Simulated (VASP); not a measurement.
# Si (C2/m) in VASP: single point with r2SCAN

Aim: the single point of Si with r2SCAN.

All numbers are computed with VASP 6.6.1; they aren't measurements. Logs are shortened: lines on timing, memory, paths and dates and some standing lists are left out, and cuts for length are marked.

**1. The cell of the first run**

The structure is monoclinic, space group C2/m (No. 12). The conventional cell has a = 4.186 Å, b = 3.318 Å, c = 4.186 Å, α = 90.00°, β = 104.85°, γ = 90.00°. Si (site symmetry m) has 13 Si at 2.46 to 3.32 Å within 3.4 Å.

**2. Single point, r2SCAN (atoms displaced along a vibrational mode)**

The input, POSCAR:

```
Si
1.0
   -1.6588457136     -1.6588457136      1.2763369320
   -1.6588457136      1.6588457136      1.2763369320
   -3.3176914272      0.0000000000     -2.5526738641
Si
2
Direct
    0.5318754199      0.5318754199      0.5101257278
   -0.0318754199     -0.0318754199     -0.0101257278
```

The input, INCAR.step1:

```
ALGO = Normal
EDIFF = 1E-4
ENCUT = 520
GGA = PE
ISMEAR = 0
LASPH = T
LCHARG = F
LREAL = F
LWAVE = T
NBANDS = 11
NELM = 100
PREC = Accurate
SIGMA = 0.15
```

The input, INCAR.step2:

```
ALGO = Normal
EDIFF = 1E-6
ENCUT = 520
ISIF = 2
ISMEAR = 0
ISTART = 1
LASPH = T
LCHARG = F
LMIXTAU = T
LREAL = F
LWAVE = F
METAGGA = R2SCAN
NBANDS = 11
NELM = 100
PREC = Accurate
SIGMA = 0.15
```

The input, KPOINTS:

```
k-points
0
Gamma
  24 24 16
```

Potentials or basis: VASP PAW PBE potentials, release 64 (Si).

On the command line:

```console
> cat potpaw_PBE.64/Si/POTCAR > POTCAR
> cp INCAR.step1 INCAR
> mpirun -np 1 vasp_std > vasp.out
> cp INCAR.step2 INCAR
> mpirun -np 1 vasp_std > vasp.out
```

OUTCAR:

```text
EDIFF = 1E-6
   ENCUT = 520
   ISIF = 2
   ISMEAR = 0
   ISTART = 1
   LASPH = T
   LREAL = F
   METAGGA = R2SCAN
   NELM = 100
   PREC = Accurate

 ion  position               nearest neighbor table
   1  0.532  0.532  0.510-   2 2.46   2 2.57   2 2.57   2 2.68   2 2.80   2 2.80   2 3.04
   2  0.968  0.968  0.990-   1 2.46   1 2.57   1 2.57   1 2.68   1 2.80   1 2.80   1 3.04

  LATTYP: Found a base centered monoclinic cell.
 ALAT       =     4.1860745648
 B/A-ratio  =     0.7925543073
 C/A-ratio  =     1.0000000000
 COS(beta)  =    -0.2562846602

  Lattice vectors:

 A1 = (   1.6588457136,   1.6588457136,  -1.2763369320)
 A2 = (   1.6588457136,  -1.6588457136,  -1.2763369320)
 A3 = (  -3.3176914272,   0.0000000000,  -2.5526738641)

Analysis of symmetry for initial positions (statically):
=====================================================================
 Subroutine PRICEL returns:
 Original cell was already a primitive cell.

 Routine SETGRP: Setting up the symmetry group for a
 base centered monoclinic supercell.

 Subroutine GETGRP returns: Found  4 space group operations
 (whereof  2 operations were pure point group operations)
 out of a pool of  4 trial point group operations.

The static configuration has the point symmetry C_1h.
 The point group associated with its full space group is C_2h.

Analysis of symmetry for dynamics (positions and initial velocities):
=====================================================================
 Subroutine PRICEL returns:
 Original cell was already a primitive cell.

 Routine SETGRP: Setting up the symmetry group for a
 base centered monoclinic supercell.

 Subroutine GETGRP returns: Found  4 space group operations
 (whereof  2 operations were pure point group operations)
 out of a pool of  4 trial point group operations.

The dynamic configuration has the point symmetry C_1h.
 The point group associated with its full space group is C_2h.

 Subroutine INISYM returns: Found  4 space group operations
 (whereof  2 operations are pure point group operations),
 and found     1 'primitive' translations

----------------------------------------------------------------------------------------

                                     Primitive cell

  volume of cell :      28.0975

  direct lattice vectors                    reciprocal lattice vectors
    -1.658845714 -1.658845714  1.276336932    -0.150707204 -0.301414409  0.195873044
    -1.658845714  1.658845714  1.276336932    -0.150707204  0.301414409  0.195873044
    -3.317691427  0.000000000 -2.552673864    -0.150707204  0.000000000 -0.195873044
[... 93 lines left out ...]
   TEBEG  =    0.0;   TEEND  =   0.0 temperature during run
   PSTRESS=    0.0 pullay stress
   NELECT =       8.0000    total number of electrons
   NUPDOWN=      -1.0000    fix difference up-down
   EMIN   =  10.00;   EMAX   =-10.00  energy-range for DOS
   EFERMI =   0.00;   METHOD = LEGACY
   ISMEAR =     0;   SIGMA  =   0.15  broadening in eV -4-tet -1-fermi 0-gaus
   EFERMI_NEDOS =   21; number of points for ismear=-14 and -15
   IALGO  =     38    algorithm
   IMIX   =      4    mixing-type and parameters
     AMIX     =   0.40;   BMIX     =  1.00
     AMIX_MAG =   1.60;   BMIX_MAG =  1.00
  volume/ion in A,a.u.               =      14.05        94.81
  Fermi-wavevector in a.u.,A,eV,Ry     =   1.077000  2.035235 15.781794  1.159929
  Thomas-Fermi vector in A             =   2.212900
   LORBIT       =      0    0 simple, 1 ext, 2 COOP (PROOUT), +10 PAW based schemes
   METAGGA = R2SCAN    functional components
   LHFCALC =     F    Hartree Fock is set to
   AEXX    =    0.0000 exact exchange contribution
   IVDW    =     0    specifies the selected vdW correction
   LEPSILON=     F    determine dielectric tensor
   LRPA    =     F    only Hartree local field effects (RPA)
 non-spin polarized calculation
 Gauss-broadening in eV      SIGMA  =   0.15
  energy-cutoff  :      520.00
  volume of cell :       28.10
 maximum number of plane-waves:       774
   NGX =  9   NGY =  9   NGZ = 15

 number of electron       8.0000000 magnetization

 Free energy of the ion-electron system (eV)
  ---------------------------------------------------
  ext. energy  EPLUGINS =         0.00000000
  ---------------------------------------------------
  free energy    TOTEN  =       -16.18324197 eV

  energy without entropy =      -16.17511462  energy(sigma->0) =      -16.17917830

 E-fermi :  10.5313     XC(G=0): -12.0250

 val. band max:       10.5296468993   @ k =  -0.0833   0.1667   0.0625
 cond. band min:      10.5330561775   @ k =  -0.4167   0.5000   0.1250
 fundamental gap:      0.0034092782
 Fermi energy:        10.5313250807

 k-point     1 :       0.0000    0.0000    0.0000
  band No.  band energies     occupation
      1      -5.0958      2.00000
      2       3.7435      2.00000
      3       4.5754      2.00000
      4      15.4567      0.00000
      5      16.8090      0.00000
      6      17.2512      0.00000
      7      19.9870      0.00000
      8      20.0704      0.00000
      9      20.5250      0.00000
     10      21.0054      0.00000
     11      23.6344      0.00000
[... 309 lines left out ...]
 k-point    24 :       0.4583    0.0417   -0.0000
  band No.  band energies     occupation
      1      -0.4086      2.00000
      2       1.8561      2.00000
      3       6.4027      2.00000
      4       8.7049      2.00000
      5      11.0393      0.00000
      6      13.1193      0.00000
      7      17.3770      0.00000
      8      18.5241      0.00000
      9      20.7447      0.00000
     10      21.9103      0.00000
     11      24.5313      0.00000

 [... further k-points ...]

------------------------ aborting loop because EDIFF is reached ----------------------------------------

  FORCE on cell =-STRESS in cart. coord.  units (eV):
  Direction    XX          YY          ZZ          XY          YZ          ZX
  --------------------------------------------------------------------------------------
  -------------------------------------------------------------------------------------
  Total        0.1175313      0.1402707      0.3741953      0.0000000      0.0000000      0.1512574
  in kB        6.7018847      7.9985295     21.3374037      0.0000000      0.0000000      8.6250139
  external PRESSURE =      12.0126060 kB  Pullay stress =       0.0000000 kB

 VOLUME and BASIS-vectors are now :
 -----------------------------------------------------------------------------
  energy-cutoff  :      520.00
  volume of cell :       28.10
      direct lattice vectors                 reciprocal lattice vectors
    -1.658845714 -1.658845714  1.276336932    -0.150707204 -0.301414409  0.195873044
    -1.658845714  1.658845714  1.276336932    -0.150707204  0.301414409  0.195873044
    -3.317691427  0.000000000 -2.552673864    -0.150707204  0.000000000 -0.195873044

 POSITION                                       TOTAL-FORCE (eV/Angst)
 -----------------------------------------------------------------------------------
     -3.45704      0.00000      0.05552         0.079391      0.000000     -0.008219
     -6.49604      0.00000     -0.05552        -0.079391      0.000000      0.008219
 -----------------------------------------------------------------------------------
    total drift:                                0.000000      0.000000     -0.000000

  FREE ENERGIE OF THE ION-ELECTRON SYSTEM (eV)
  ---------------------------------------------------
  free  energy   TOTEN  =       -16.1832419674 eV

  energy  without entropy=      -16.1751146233  energy(sigma->0) =      -16.17917830
```

OUTCAR.step1:

```text
EDIFF = 1E-4
   ENCUT = 520
   GGA = PE
   ISMEAR = 0
   LASPH = T
[... 561 lines left out ...]
 -----------------------------------------------------------------------------------
     -3.45704      0.00000      0.05552         0.129122      0.000000      0.009663
     -6.49604      0.00000     -0.05552        -0.129122      0.000000     -0.009663
 -----------------------------------------------------------------------------------
    total drift:                                0.000000      0.000000     -0.000000

  FREE ENERGIE OF THE ION-ELECTRON SYSTEM (eV)
  ---------------------------------------------------
  free  energy   TOTEN  =        -9.8515575865 eV

  energy  without entropy=       -9.8427524006  energy(sigma->0) =       -9.84715499
```

OSZICAR.step1:

```text
N       E                     dE             d eps       ncg     rms          rms(c)
DAV:   1     0.465743598271E+01    0.46574E+01   -0.34287E+03 53220   0.590E+02
DAV:   2    -0.949951128280E+01   -0.14157E+02   -0.13536E+02 67942   0.844E+01
DAV:   3    -0.989301570434E+01   -0.39350E+00   -0.39031E+00 69475   0.110E+01
DAV:   4    -0.989447356136E+01   -0.14579E-02   -0.14576E-02 64339   0.829E-01
DAV:   5    -0.989447915919E+01   -0.55978E-05   -0.55982E-05 66728   0.473E-02    0.424E+00
DAV:   6    -0.986642259740E+01    0.28057E-01   -0.12470E-02 61747   0.509E-01    0.241E+00
DAV:   7    -0.985163196792E+01    0.14791E-01   -0.18619E-02 59261   0.649E-01    0.208E-01
DAV:   8    -0.985155758649E+01    0.74381E-04   -0.69417E-04 64588   0.152E-01
   1 F= -.98515576E+01 E0= -.98471550E+01  d E =-.880519E-02
```

Wall time 30 min (1 thread of Oxide Virtual Turin-like, shared host); peak memory 0.59 GiB.

What came out:

```
Free energy            : -16.1832 eV
Pressure               : 1.2 GPa
Largest force          : 0.080 eV/Å
Band gap on the k mesh : zero (bands 4 and 5 overlap by 8.71 eV)
```

Forces on the atoms (eV/Å):
```
Si   0.079  0.000 -0.008
Si  -0.079  0.000  0.008
```

Stress tensor (GPa, compression positive):
```
0.67 0.00 0.86
0.00 0.80 0.00
0.86 0.00 2.13
```

Levels at points of the mesh, in eV from the Fermi level:
```tsv
k point	band 1	band 2	band 3	band 4	band 5	band 6	band 7	band 8
(0.00, 0.00, 0.00)	-15.63	-6.79	-5.96	4.93	6.28	6.72	9.46	9.54
(0.50, 0.00, 0.00)	-10.12	-9.66	-3.51	-2.62	1.28	1.66	7.57	7.57
(0.50, 0.50, 0.00)	-6.81	-6.03	-3.10	-2.92	-2.29	0.87	5.03	6.17
(0.00, 0.00, 0.50)	-13.59	-12.95	4.43	4.44	5.02	5.91	7.05	8.36
(0.50, 0.00, 0.50)	-9.36	-8.21	-6.79	-5.79	5.19	6.26	6.63	9.27
(0.50, 0.50, 0.50)	-6.63	-6.51	-2.47	-1.30	-1.21	-0.50	1.37	1.83
```

Caveat: the cell differs from its parent crystal (atoms displaced along a vibrational mode); the PAW data sets were made with another functional, which shifts forces and pressure a little.
